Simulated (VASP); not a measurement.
# Band-edge properties of AlAs, part 7 of 7

Aim: the gap of AlAs, the masses at its band edges and their response to strain. The start is a cell from a database of measured crystal structures.

VASP 6.6.1, plane waves and PAW; the level of theory is named at each step.

So far, least gap on mesh and path (eV): step 3 (bands on a dense mesh) 1.32; step 8 (k-mesh 8×8×8, points per path segment 16) 1.32; step 10 (k-mesh 8×8×8, points per path segment 16, strain hydrostatic …) 1.29; step 14 (k-mesh 8×8×8, points per path segment 16, strain along x -0.5 %) 1.28; step 16 (k-mesh 8×8×8, points per path segment 16, strain along x 0.5 %) 1.31.

### Step 19. Bands with HSE06

This step: HSE06; plane waves and PAW (Al, As) (VASP 6.6.1).

A quarter of screened exact exchange corrects much of the semilocal gap error; its cost forces a coarser mesh.

INCAR

```
SYSTEM = AlAs
PREC = Accurate
ENCUT = 400
EDIFF = 1E-06
NELM = 100
ISMEAR = 0
SIGMA = 0.02
LREAL = .FALSE.
ALGO = Normal
LHFCALC = .TRUE.
AEXX = 0.25
GGA = PE
HFSCREEN = 0.2
LASPH = .TRUE.
NBANDS = 10
PRECFOCK = Fast
LORBIT = 11
LWAVE = .FALSE.
LCHARG = .FALSE.
KPAR = 4
ISIF = 2
```

POSCAR

```
AlAs
1.0
    0.0000000000      2.8304000000      2.8304000000
    2.8304000000      0.0000000000      2.8304000000
    2.8304000000      2.8304000000      0.0000000000
Al As
1 1
Direct
    0.0000000000      0.0000000000      0.0000000000
    0.2500000000      0.2500000000      0.2500000000
```

KPOINTS

```
Automatic mesh
0
Gamma
4 4 4
0 0 0
```

KPOINTS_OPT

```
Line mode
8
Line-mode
Reciprocal
  0.00000000   0.00000000   0.00000000 GAMMA
  0.50000000   0.00000000   0.50000000 X

  0.50000000   0.00000000   0.50000000 X
  0.50000000   0.25000000   0.75000000 W

  0.50000000   0.25000000   0.75000000 W
  0.37500000   0.37500000   0.75000000 K

  0.37500000   0.37500000   0.75000000 K
  0.00000000   0.00000000   0.00000000 GAMMA

  0.00000000   0.00000000   0.00000000 GAMMA
  0.50000000   0.50000000   0.50000000 L

  0.50000000   0.50000000   0.50000000 L
  0.62500000   0.25000000   0.62500000 U

  0.62500000   0.25000000   0.62500000 U
  0.50000000   0.25000000   0.75000000 W

  0.50000000   0.25000000   0.75000000 W
  0.50000000   0.50000000   0.50000000 L

  0.50000000   0.50000000   0.50000000 L
  0.37500000   0.37500000   0.75000000 K

  0.62500000   0.25000000   0.62500000 U
  0.50000000   0.00000000   0.50000000 X
```

The projector-augmented-wave data sets are Al and As (PBE family, release 64).

The run starts from files that an earlier step left in the folder.

Run with:

```
$ mpirun -np 4 vasp_std
```

What it wrote:

```text
[banner, memory and clock lines left out]
running    4 mpi-ranks, on    1 nodes
 distrk:  each k-point on    1 cores,    4 groups
 distr:  one band on    1 cores,    1 groups

 POSCAR found type information on POSCAR AlAs
 POSCAR found :  2 types and       2 ions
 LDA part: xc-table for (Slater+PW92), standard interpolation
 found WAVECAR, reading the header
 POSCAR, INCAR and KPOINTS ok, starting setup
 FFT: planning ... GRIDC
 FFT: planning ... GRID_SOFT
 FFT: planning ... GRID
 reading WAVECAR
 the WAVECAR file was read successfully
 initial charge from wavefunction
 entering main loop
       N       E                     dE             d eps       ncg     rms          rms(c)
DAV:   1    -0.108986933994E+02   -0.10899E+02   -0.72715E-01   212   0.505E+00    0.898E+00
DAV:   2    -0.109018265740E+02   -0.31332E-02   -0.65673E-03   176   0.516E-01    0.580E+00
DAV:   3    -0.109008877372E+02    0.93884E-03   -0.37051E-04   180   0.122E-01    0.347E+00
DAV:   4    -0.109005433246E+02    0.34441E-03   -0.12493E-04   170   0.598E-02    0.203E+00
DAV:   5    -0.109004276344E+02    0.11569E-03   -0.38735E-05   176   0.338E-02    0.117E+00
DAV:   6    -0.109003883227E+02    0.39312E-04   -0.11260E-05   178   0.193E-02    0.673E-01
DAV:   7    -0.109003751868E+02    0.13136E-04   -0.37598E-06   182   0.115E-02    0.383E-01
DAV:   8    -0.109003716451E+02    0.35417E-05   -0.11435E-06   114   0.672E-03    0.224E-01
DAV:   9    -0.109003705658E+02    0.10793E-05   -0.58207E-07    96   0.509E-03    0.127E-01
DAV:  10    -0.109003703058E+02    0.25997E-06   -0.24621E-07    88   0.340E-03
   1 F= -.10900370E+02 E0= -.10900370E+02  d E =-.595590E-16
 Start KPOINTS_OPT (optional k-point list driver)
k-point batch [1-8\80]
       N       E                     dE             ncg
DAV:   1     0.124305543709E+03   -0.79807E+03      160
DAV:   2    -0.527853157638E+02   -0.17709E+03      200
DAV:   3    -0.666189827904E+02   -0.13834E+02      226
DAV:   4    -0.667398084554E+02   -0.12083E+00      192
DAV:   5    -0.667412280644E+02   -0.14196E-02      206
DAV:   6    -0.667412470171E+02   -0.18953E-04      196
DAV:   7    -0.667412477453E+02   -0.72822E-06      204
[...]
k-point batch [73-80\80]
       N       E                     dE             ncg
DAV:   1     0.204159406764E+02   -0.21009E+04      160
DAV:   2    -0.123195095339E+03   -0.14361E+03      200
DAV:   3    -0.130779463251E+03   -0.75844E+01      236
DAV:   4    -0.130863209951E+03   -0.83747E-01      224
DAV:   5    -0.130863762270E+03   -0.55232E-03      228
DAV:   6    -0.130863773072E+03   -0.10802E-04      228
DAV:   7    -0.130863773489E+03   -0.41698E-06      200
```

The job ended after 1.7 min (4 MPI ranks of AMD EPYC 7R43, shared host; peak memory 0.86 GiB).

Parts of OUTCAR (step 19):

```text
   k-points           NKPTS =      8   k-points in BZ     NKDIM =     64   number of bands    NBANDS=     10

   NELECT =       8.0000    total number of electrons

  exchange ACFDT corr.  =         0.00000000  see jH, gK, PRB 81, 115126

 E-fermi :   3.5406

 k-point     1 :       0.0000    0.0000    0.0000
  band No.  band energies     occupation
      1      -9.6355      2.00000
      2       3.4313      2.00000
      3       3.4314      2.00000
      4       3.4314      2.00000
      5       6.4175      0.00000
      6       8.6017      0.00000
      7       8.6017      0.00000
      8       8.6017      0.00000
      9      13.3513      0.00000
    ...

  Total        0.2573666      0.2573666      0.2573666     -0.0000000      0.0000000     -0.0000000
  in kB        9.0926247      9.0926247      9.0926247     -0.0000000      0.0000000     -0.0000000
  external PRESSURE =       9.0926247 kB  Pullay stress =       0.0000000 kB

 POSITION                                       TOTAL-FORCE (eV/Angst)
 -----------------------------------------------------------------------------------
      0.00000      0.00000      0.00000         0.000000      0.000000      0.000000
      1.41520      1.41520      1.41520        -0.000000     -0.000000     -0.000000
 -----------------------------------------------------------------------------------
    total drift:                               -0.000001     -0.000001     -0.000001

  FREE ENERGIE OF THE ION-ELECTRON SYSTEM (eV)
  ---------------------------------------------------
  free  energy   TOTEN  =       -10.9003703058 eV

  energy  without entropy=      -10.9003703058  energy(sigma->0) =      -10.90037031

[... 7 parts as in an earlier step ...]

[... 9 further parts left out ...]
```

The k-mesh is coarse for exact exchange; levels may shift by about 0.1 eV on a finer one.

Numbers from this step:

| Property | Result |
| --- | --- |
| SCF cycles | 10 |
| free energy (TOTEN) | -10.90 eV |
| Fermi energy | 3.541 eV |
| pressure | 0.9093 GPa |
| least gap on mesh and path | 2.117 eV |
| least direct gap on mesh and path | 2.986 eV |

The electronic bands at the labelled points (eV, zero at the valence-band top; v1 is the highest filled band, c1 the lowest empty one):

```csv
point,v3,v2,v1,c1,c2,c3,c4
Γ,0.00,0.00,0.00,2.99,5.17,5.17,5.17
0.57 of the way,-3.98,-1.69,-1.69,3.05,4.26,8.50,8.50
X,-5.97,-2.38,-2.38,2.12,3.03,11.68,11.68
0.57 of the way,-5.76,-3.04,-2.81,3.52,4.51,8.82,9.54
W,-5.59,-3.44,-3.04,5.13,6.67,6.74,6.95
0.57 of the way,-5.65,-3.62,-2.38,3.69,5.95,8.01,8.68
K,-5.68,-3.70,-1.97,2.97,5.87,9.33,9.54
0.57 of the way,-3.42,-1.69,-0.33,4.59,5.56,5.89,6.87
Γ,0.00,0.00,0.00,2.99,5.17,5.17,5.17
0.43 of the way,-3.04,-0.42,-0.42,3.59,5.78,5.78,6.90
L,-6.12,-0.90,-0.90,2.96,5.57,5.57,8.73
0.43 of the way,-5.91,-2.33,-1.26,3.85,5.59,6.52,9.09
U,-5.68,-3.70,-1.97,2.97,5.87,9.33,9.54
0.43 of the way,-5.65,-3.62,-2.38,3.69,5.95,8.01,8.68
W,-5.59,-3.44,-3.04,5.13,6.67,6.74,6.95
0.57 of the way,-5.85,-2.57,-1.47,4.35,5.05,7.17,9.00
L,-6.12,-0.90,-0.90,2.96,5.57,5.57,8.73
0.43 of the way,-5.91,-2.33,-1.26,3.85,5.59,6.52,9.09
K,-5.68,-3.70,-1.97,2.97,5.87,9.33,9.54
jump to U,-5.68,-3.70,-1.97,2.97,5.87,9.33,9.54
0.57 of the way,-5.91,-2.82,-2.30,2.43,3.58,10.99,11.06
X,-5.97,-2.38,-2.38,2.12,3.03,11.68,11.68
```

Of the projections kept (Al, As), the largest for each band there; the rest of the weight can lie on other orbitals:

```csv
point,v3,v2,v1,c1,c2,c3,c4
Γ,As 0.92,As 0.92,As 0.92,As 0.61,Al 0.71,Al 0.71,Al 0.71
X,Al 0.55,As 0.77,As 0.77,As 0.57,Al 0.61,As 0.62,As 0.62
W,Al 0.58,As 0.80,As 0.73,As 0.98,As 0.58,Al 0.57,Al 0.52
K,Al 0.56,As 0.76,As 0.78,Al 0.50,As 0.64,As 0.63,As 0.52
Γ,As 0.92,As 0.92,As 0.92,As 0.61,Al 0.71,Al 0.71,Al 0.71
L,As 0.54,As 0.83,As 0.83,Al 0.56,Al 0.55,Al 0.55,As 0.87
```

The electronic bands as a text plot (rows in eV, shown from -6.1 to 5.2 only):

```
    4.9 |++ +        ++         +++               ++++
    4.5 |  + ++     +       +++                  +   +
    4.0 |          +   +   +   +            +         +   +
    3.5 | + +  +    +   + +     ++ ++++    + +  +          ++  +
    3.1 |+   ++ ++++     +        +    ++++   ++       +++   ++ +
    2.6 |      +                                               +
    2.1 |       +++                                             +
    1.6 |
    1.2 |
    0.7 |
    0.2 |*                        *
   -0.2 | *                   **** ***
   -0.7 | **                ** *** *  ****              *
   -1.2 |   *              *              ***         ** **
   -1.6 |  * **           *   *     *      * **      **    ***
   -2.1 |      **       **     *            *  *    *     *   **
   -2.6 |        ****  *    **                  *  * *         **
   -3.1 |   *       ***              *           **        *
   -3.5 |            ***** *  *              ********       ***
   -4.0 |    **           *           *
   -4.5 |                   **
   -4.9 |      *           *
   -5.4 |            ***  *            *      *  ****        *
   -5.9 |       *****   **              ****** **    ******** ***
         Γ       X    W  K        Γ      L     U  W     L   K|U X
```

At this level the gap is 2.12 eV.

### Step 20. What came out

* gap, PBEsol: 1.32 eV
* gap with spin-orbit coupling: 1.22 eV
* gap, HSE06 without spin-orbit coupling: 2.12 eV
* electron masses, over edge bands and x, y, z, with spin-orbit coupling: 0.23 to 0.82 electron masses
* hole masses, over edge bands and x, y, z, with spin-orbit coupling: 0.15 to 0.46 electron masses
* mean electronic dielectric constant: 9.52

What this shows: In this F-43m structure, which need not be the stable phase, the PBEsol gap is 1.32 eV and indirect; the smallest direct gap is 1.98 eV. Spin-orbit coupling changes the gap by -0.10 eV. HSE06, on a coarser mesh, gives 2.12 eV, 0.80 eV more. The two step lengths give masses within 5 % of each other, so the edges are near parabolic along x, y and z; other directions were not tested. The strain series leaves spin-orbit coupling out, which changes how the degenerate top splits under uniaxial strain, so those slopes would differ with it. Stretching all axes by 0.5 % moves the gap by +26 meV. Where a small direct gap sets a mass, a semilocal functional that makes the gap too small makes the mass too light; phonons, excitons and temperature are left out.

[Lines on the potential files, build, host, timing and source positions are cut from VASP's logs without a mark.]

[Logs are printed without paths, hosts, clocks, repeated set-up lines and the standing remarks that a program may print on its own settings, such as how far it seeks lower states.]

[Hosts, paths, dates, database ids (printed as entryN), source tags and the programs' standing remarks are cut or masked in the printed files.]

[In band tables of VASP the shares of atoms and orbitals are scaled to a sum of 1 inside the atoms' spheres.]
